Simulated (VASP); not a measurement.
# SiC: relaxation of the cell

SiC, F-43m (no. 216), 2 atoms in the cell. PBEsol; PAW potentials Si, C (PBE set).

## Input

INCAR.step1:
```
SYSTEM = SiC
PREC = Accurate
ENCUT = 720
EDIFF = 1E-8
ISMEAR = 0
SIGMA = 0.02
LREAL = .FALSE.
LASPH = .TRUE.
ALGO = Normal
NELM = 120
LWAVE = .FALSE.
LCHARG = .FALSE.
GGA = PS
IBRION = 2
ISIF = 3
NSW = 60
EDIFFG = -0.005
KPAR = 4
```

INCAR.step2, as INCAR.step1 but for:
```
- IBRION = 2
- EDIFFG = -0.005
+ IBRION = 1
+ EDIFFG = -0.001
```

KPOINTS:
```
k-points
0
Gamma
  12 12 12
```

POSCAR.step1:
```
SiC
1.0
    0.0000000000      2.1790000000      2.1790000000
    2.1790000000      0.0000000000      2.1790000000
    2.1790000000      2.1790000000      0.0000000000
Si C
1 1
Direct
    0.0000000000      0.0000000000      0.0000000000
    0.7500000000      0.7500000000      0.7500000000
```

Commands (each step's output is kept before the next begins):
```
cat potpaw_PBE.64/Si/POTCAR potpaw_PBE.64/C/POTCAR > POTCAR
cp INCAR.step1 INCAR
cp POSCAR.step1 POSCAR
mpirun -np 4 vasp_std > vasp.out
cp CONTCAR POSCAR
cp INCAR.step2 INCAR
mpirun -np 4 vasp_std > vasp.out
```

## Result

- Volume (A^3): 20.692
- Pressure left (GPa): 0.00
- Ionic steps: 2
- SCF steps in all: 28

Ionic steps (each pass sets up its plane waves anew for its first cell):

| Pass | Step | Energy (eV) | Volume (A^3/atom) | Pressure (GPa) | SCF steps |
|---|---|---|---|---|---|
| 1 | 1 | -15.91942 | 10.3460 | -0.00 | 14 |
| 2 | 2 | -15.91942 | 10.3460 | -0.00 | 14 |

The volume after each pass is 10.3460, 10.3460 A^3/atom.

VASP 6.6.1 took 17 s on 4 cores (Intel Xeon Platinum 8375C @ 2.90GHz (Ice Lake)), a shared host.
